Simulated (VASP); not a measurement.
# HfRu (Pm-3m) in VASP: further runs

Runs on HfRu. Level: PBEsol. Tasks: single point.

Program: VASP 6.6.1. These are calculated values, not measurements. Logs are shortened: lines on timing, memory, paths and dates and some standing lists are left out, and cuts for length are marked.

**1. The crystal as given**

It takes space group Pm-3m (No. 221, cubic). The conventional cell has a = 3.276 Å, b = 3.276 Å, c = 3.276 Å, α = 90.00°, β = 90.00°, γ = 90.00°. Around Hf (site symmetry m-3m) lie 8 Ru at 2.84 Å. Ru (site symmetry m-3m) is surrounded by 8 Hf at 2.84 Å.

**2. Single point, PBEsol**

The input, INCAR:

```
PREC = Accurate
ENCUT = 520
EDIFF = 1E-7
ISMEAR = 0
SIGMA = 0.1
LREAL = False
LASPH = True
NELM = 100
ALGO = Normal
ISIF = 2
LWAVE = False
LCHARG = False
GGA = PS
NBANDS = 19
```

The input, KPOINTS:

```
regular mesh
0
Gamma
  7 7 7
```

The input, POSCAR:

```
HfRu
1.0
    3.2755443526      0.0000000000      0.0000000000
    0.0000000000      3.2755443526      0.0000000000
    0.0000000000      0.0000000000      3.2755443526
Hf Ru
1 1
Direct
    0.0000000000      0.0000000000      0.0000000000
    0.5000000000      0.5000000000      0.5000000000
```

Potentials or basis: VASP PAW PBE potentials, release 64 (Hf_pv, Ru_pv).

The run is started by

```console
$ cat potpaw_PBE.64/Hf_pv/POTCAR potpaw_PBE.64/Ru_pv/POTCAR > POTCAR
$ mpirun -np 1 vasp_std > vasp.out
```

OUTCAR:

```text
PREC = Accurate
   ENCUT = 520
   EDIFF = 1E-7
   ISMEAR = 0
   LREAL = False
   LASPH = True
   NELM = 100
   ISIF = 2
   GGA = PS

 ion  position               nearest neighbor table
   1  0.000  0.000  0.000-   2 2.84   2 2.84   2 2.84   2 2.84   2 2.84   2 2.84   2 2.84   2 2.84

   2  0.500  0.500  0.500-   1 2.84   1 2.84   1 2.84   1 2.84   1 2.84   1 2.84   1 2.84   1 2.84

  LATTYP: Found a simple cubic cell.
 ALAT       =     3.2755443526

  Lattice vectors:

 A1 = (   3.2755443526,   0.0000000000,   0.0000000000)
 A2 = (   0.0000000000,   3.2755443526,   0.0000000000)
 A3 = (   0.0000000000,   0.0000000000,   3.2755443526)

Analysis of symmetry for initial positions (statically):
=====================================================================
 Subroutine PRICEL returns:
 Original cell was already a primitive cell.

 Routine SETGRP: Setting up the symmetry group for a
 simple cubic supercell.

 Subroutine GETGRP returns: Found 48 space group operations
 (whereof 48 operations were pure point group operations)
 out of a pool of 48 trial point group operations.

The static configuration has the point symmetry O_h .

Analysis of symmetry for dynamics (positions and initial velocities):
=====================================================================
 Subroutine PRICEL returns:
 Original cell was already a primitive cell.

 Routine SETGRP: Setting up the symmetry group for a
 simple cubic supercell.

 Subroutine GETGRP returns: Found 48 space group operations
 (whereof 48 operations were pure point group operations)
 out of a pool of 48 trial point group operations.

The dynamic configuration has the point symmetry O_h .

 Subroutine INISYM returns: Found 48 space group operations
 (whereof 48 operations are pure point group operations),
 and found     1 'primitive' translations

----------------------------------------------------------------------------------------

                                     Primitive cell

  volume of cell :      35.1439

  direct lattice vectors                    reciprocal lattice vectors
     3.275544353  0.000000000  0.000000000     0.305292767  0.000000000  0.000000000
     0.000000000  3.275544353  0.000000000     0.000000000  0.305292767  0.000000000
     0.000000000  0.000000000  3.275544353     0.000000000  0.000000000  0.305292767

  length of vectors
     3.275544353  3.275544353  3.275544353     0.305292767  0.305292767  0.305292767

  position of ions in fractional coordinates (direct lattice)
     0.000000000  0.000000000  0.000000000
     0.500000000  0.500000000  0.500000000

  ion indices of the primitive-cell ions
   primitive index   ion index
                 1           1
                 2           2

----------------------------------------------------------------------------------------

 KPOINTS: regular mesh

Automatic generation of k-mesh.
 Grid dimensions read from file:
 generate k-points for:    7    7    7

 Generating k-lattice:

  Cartesian coordinates                     Fractional coordinates (reciprocal lattice)
     0.043613252  0.000000000  0.000000000     0.142857143  0.000000000  0.000000000
     0.000000000  0.043613252  0.000000000     0.000000000  0.142857143  0.000000000
     0.000000000  0.000000000  0.043613252     0.000000000  0.000000000  0.142857143

  Length of vectors
     0.043613252  0.043613252  0.043613252

  Shift w.r.t. Gamma in fractional coordinates (k-lattice)
     0.000000000  0.000000000  0.000000000

 Subroutine IBZKPT returns following result:
 ===========================================

 Found     20 irreducible k-points:

 Following reciprocal coordinates:
            Coordinates               Weight
  0.000000  0.000000  0.000000      1.000000
  0.142857  0.000000  0.000000      6.000000
  0.285714  0.000000  0.000000      6.000000
  0.428571  0.000000  0.000000      6.000000
  0.142857  0.142857  0.000000     12.000000
  0.285714  0.142857  0.000000     24.000000
[... 12 lines left out ...]
  0.428571  0.428571  0.285714     24.000000
  0.428571  0.428571  0.428571      8.000000
   k-points           NKPTS =     20   k-points in BZ     NKDIM =     20   number of bands    NBANDS=     19
   number of dos      NEDOS =    301   number of ions     NIONS =      2
   total plane-waves  NPLWV =  13824
   dimension x,y,z NGX =    24 NGY =   24 NGZ =   24
   dimension x,y,z NGXF=    48 NGYF=   48 NGZF=   48
   ions per type =               1   1
   NGX,Y,Z   is equivalent  to a cutoff of  12.18, 12.18, 12.18 a.u.
   NGXF,Y,Z  is equivalent  to a cutoff of  24.36, 24.36, 24.36 a.u.
 SYSTEM =  unknown system
   PREC   = accura    normal or accurate (medium, high low for compatibility)
   ISTART =      0    job   : 0-new  1-cont  2-samecut
   ICHARG =      2    charge: 1-file 2-atom 10-const
   ISPIN  =      1    spin polarized calculation?
   LNONCOLLINEAR =      F non collinear calculations
   LSORBIT =      F    spin-orbit coupling
   LASPH  =      T    aspherical Exc in radial PAW
   ENCUT  =  520.0 eV  38.22 Ry    6.18 a.u.   6.09  6.09  6.09*2*pi/ulx,y,z
   NELM   =    100;   NELMIN=  2; NELMDL= -5     # of ELM steps
   EDIFF  = 0.1E-06   stopping-criterion for ELM
   LREAL  =      F    real-space projection
   EDIFFG = 0.1E-05   stopping-criterion for IOM
   NSW    =      0    number of steps for IOM
   IBRION =     -1    ionic relax: 0-MD 1-quasi-New 2-CG
   NFREE  =      0    steps in history (QN), initial steepest desc. (CG)
   ISIF   =      2    stress and relaxation
   ISYM   =      2    0-nonsym 1-usesym 2-fastsym
   POTIM  = 0.5000    time-step for ionic-motion
   TEBEG  =    0.0;   TEEND  =   0.0 temperature during run
   PSTRESS=    0.0 pullay stress
   NELECT =      24.0000    total number of electrons
   NUPDOWN=      -1.0000    fix difference up-down
   EMIN   =  10.00;   EMAX   =-10.00  energy-range for DOS
   EFERMI =   0.00;   METHOD = LEGACY
   ISMEAR =     0;   SIGMA  =   0.10  broadening in eV -4-tet -1-fermi 0-gaus
   EFERMI_NEDOS =   21; number of points for ismear=-14 and -15
   IALGO  =     38    algorithm
   IMIX   =      4    mixing-type and parameters
     AMIX     =   0.40;   BMIX     =  1.00
     AMIX_MAG =   1.60;   BMIX_MAG =  1.00
  volume/ion in A,a.u.               =      17.57       118.58
  Fermi-wavevector in a.u.,A,eV,Ry     =   1.441656  2.724336 28.277983  2.078373
  Thomas-Fermi vector in A             =   2.560264
   LORBIT       =      0    0 simple, 1 ext, 2 COOP (PROOUT), +10 PAW based schemes
   GGA     = PS    functional components
   LHFCALC =     F    Hartree Fock is set to
   AEXX    =    0.0000 exact exchange contribution
   IVDW    =     0    specifies the selected vdW correction
   LEPSILON=     F    determine dielectric tensor
   LRPA    =     F    only Hartree local field effects (RPA)
 non-spin polarized calculation
 Gauss-broadening in eV      SIGMA  =   0.10
  energy-cutoff  :      520.00
  volume of cell :       35.14
 maximum number of plane-waves:       961
   NGX = 13   NGY = 13   NGZ = 13

 number of electron      24.0000007 magnetization

 Free energy of the ion-electron system (eV)
  ---------------------------------------------------
  ext. energy  EPLUGINS =         0.00000000
  ---------------------------------------------------
  free energy    TOTEN  =       -22.17325362 eV

  energy without entropy =      -22.17115574  energy(sigma->0) =      -22.17220468

 E-fermi :   7.9559     XC(G=0): -12.6431

 val. band max:        7.5794841902   @ k =   0.4286   0.4286   0.1429
 cond. band min:       7.9573733131   @ k =   0.4286   0.4286   0.0000
 fundamental gap:      0.3778891229
 Fermi energy:         7.9558568495

 k-point     1 :       0.0000    0.0000    0.0000
  band No.  band energies     occupation
      1     -34.5423      2.00000
      2     -34.5423      2.00000
      3     -34.5423      2.00000
      4     -22.6256      2.00000
      5     -22.6256      2.00000
      6     -22.6256      2.00000
[... 11 lines left out ...]
     18      16.0713      0.00000
     19      16.0713      0.00000

 k-point     2 :       0.1429    0.0000    0.0000
  band No.  band energies     occupation
      1     -34.5553      2.00000
      2     -34.5404      2.00000
      3     -34.5404      2.00000
      4     -22.6923      2.00000
      5     -22.6238      2.00000
      6     -22.6238      2.00000
[... 11 lines left out ...]
     18      14.9109      0.00000
     19      17.8333      0.00000

 k-point     3 :       0.2857    0.0000    0.0000
  band No.  band energies     occupation
      1     -34.5845      2.00000
      2     -34.5362      2.00000
      3     -34.5362      2.00000
      4     -22.8391      2.00000
      5     -22.6196      2.00000
      6     -22.6196      2.00000
[... 11 lines left out ...]
     18      13.5070      0.00000
     19      18.9600      0.00000

 k-point     4 :       0.4286    0.0000    0.0000
  band No.  band energies     occupation
      1     -34.6078      2.00000
      2     -34.5328      2.00000
      3     -34.5328      2.00000
      4     -22.9539      2.00000
      5     -22.6163      2.00000
      6     -22.6163      2.00000
[... 11 lines left out ...]
     18      13.6751      0.00000
     19      18.9597      0.00000

 k-point     5 :       0.1429    0.1429    0.0000
  band No.  band energies     occupation
      1     -34.5557      2.00000
      2     -34.5521      2.00000
      3     -34.5386      2.00000
      4     -22.6977      2.00000
      5     -22.6785      2.00000
      6     -22.6211      2.00000
[... 11 lines left out ...]
     18      15.8266      0.00000
     19      17.1022      0.00000
[... 246 lines left out ...]
      2     -34.5782      2.00000
      3     -34.5782      2.00000
      4     -22.7948      2.00000
      5     -22.7922      2.00000
      6     -22.7922      2.00000
[... 11 lines left out ...]
     18      17.3505      0.00000
     19      18.5862      0.00000

 k-point    18 :       0.4286    0.2857    0.2857
  band No.  band energies     occupation
      1     -34.6042      2.00000
      2     -34.5772      2.00000
      3     -34.5739      2.00000
      4     -22.8946      2.00000
      5     -22.7910      2.00000
      6     -22.7774      2.00000
[... 11 lines left out ...]
     18      16.1273      0.00000
     19      17.8037      0.00000

 k-point    19 :       0.4286    0.4286    0.2857
  band No.  band energies     occupation
      1     -34.6016      2.00000
      2     -34.6015      2.00000
      3     -34.5717      2.00000
      4     -22.8858      2.00000
      5     -22.8853      2.00000
      6     -22.7796      2.00000
[... 11 lines left out ...]
     18      16.4209      0.00000
     19      16.8066      0.00000

 k-point    20 :       0.4286    0.4286    0.4286
  band No.  band energies     occupation
      1     -34.5976      2.00000
      2     -34.5966      2.00000
      3     -34.5966      2.00000
      4     -22.8859      2.00000
      5     -22.8859      2.00000
      6     -22.8819      2.00000
[... 11 lines left out ...]
     18      15.5938      0.00000
     19      17.8062      0.00000

------------------------ aborting loop because EDIFF is reached ----------------------------------------

  FORCE on cell =-STRESS in cart. coord.  units (eV):
  Direction    XX          YY          ZZ          XY          YZ          ZX
  --------------------------------------------------------------------------------------
  -------------------------------------------------------------------------------------
  Total       -2.6792980     -2.6792980     -2.6792980      0.0000000      0.0000000     -0.0000000
  in kB     -122.1465323   -122.1465323   -122.1465323      0.0000000      0.0000000     -0.0000000
  external PRESSURE =    -122.1465323 kB  Pullay stress =       0.0000000 kB

 VOLUME and BASIS-vectors are now :
 -----------------------------------------------------------------------------
  energy-cutoff  :      520.00
  volume of cell :       35.14
      direct lattice vectors                 reciprocal lattice vectors
     3.275544353  0.000000000  0.000000000     0.305292767  0.000000000  0.000000000
     0.000000000  3.275544353  0.000000000     0.000000000  0.305292767  0.000000000
     0.000000000  0.000000000  3.275544353     0.000000000  0.000000000  0.305292767

 POSITION                                       TOTAL-FORCE (eV/Angst)
 -----------------------------------------------------------------------------------
      0.00000      0.00000      0.00000         0.000000      0.000000      0.000000
      1.63777      1.63777      1.63777         0.000000      0.000000      0.000000
 -----------------------------------------------------------------------------------
    total drift:                                0.000000      0.000000     -0.000000

  FREE ENERGIE OF THE ION-ELECTRON SYSTEM (eV)
  ---------------------------------------------------
  free  energy   TOTEN  =       -22.1732536216 eV

  energy  without entropy=      -22.1711557374  energy(sigma->0) =      -22.17220468
```

Run time: 4.9 s. Hardware: 1 thread of Intel Xeon 6975P-C (Granite Rapids), shared host; peak memory 0.14 GiB.

Results:

```
Free energy            : -22.1733 eV
Pressure               : -12.2 GPa
Band gap on the k mesh : none (metal or under the smearing width)
```

Caveat: the PAW data sets were made with another functional, which shifts forces and pressure a little.

(Part 1 of 2 ends here.)
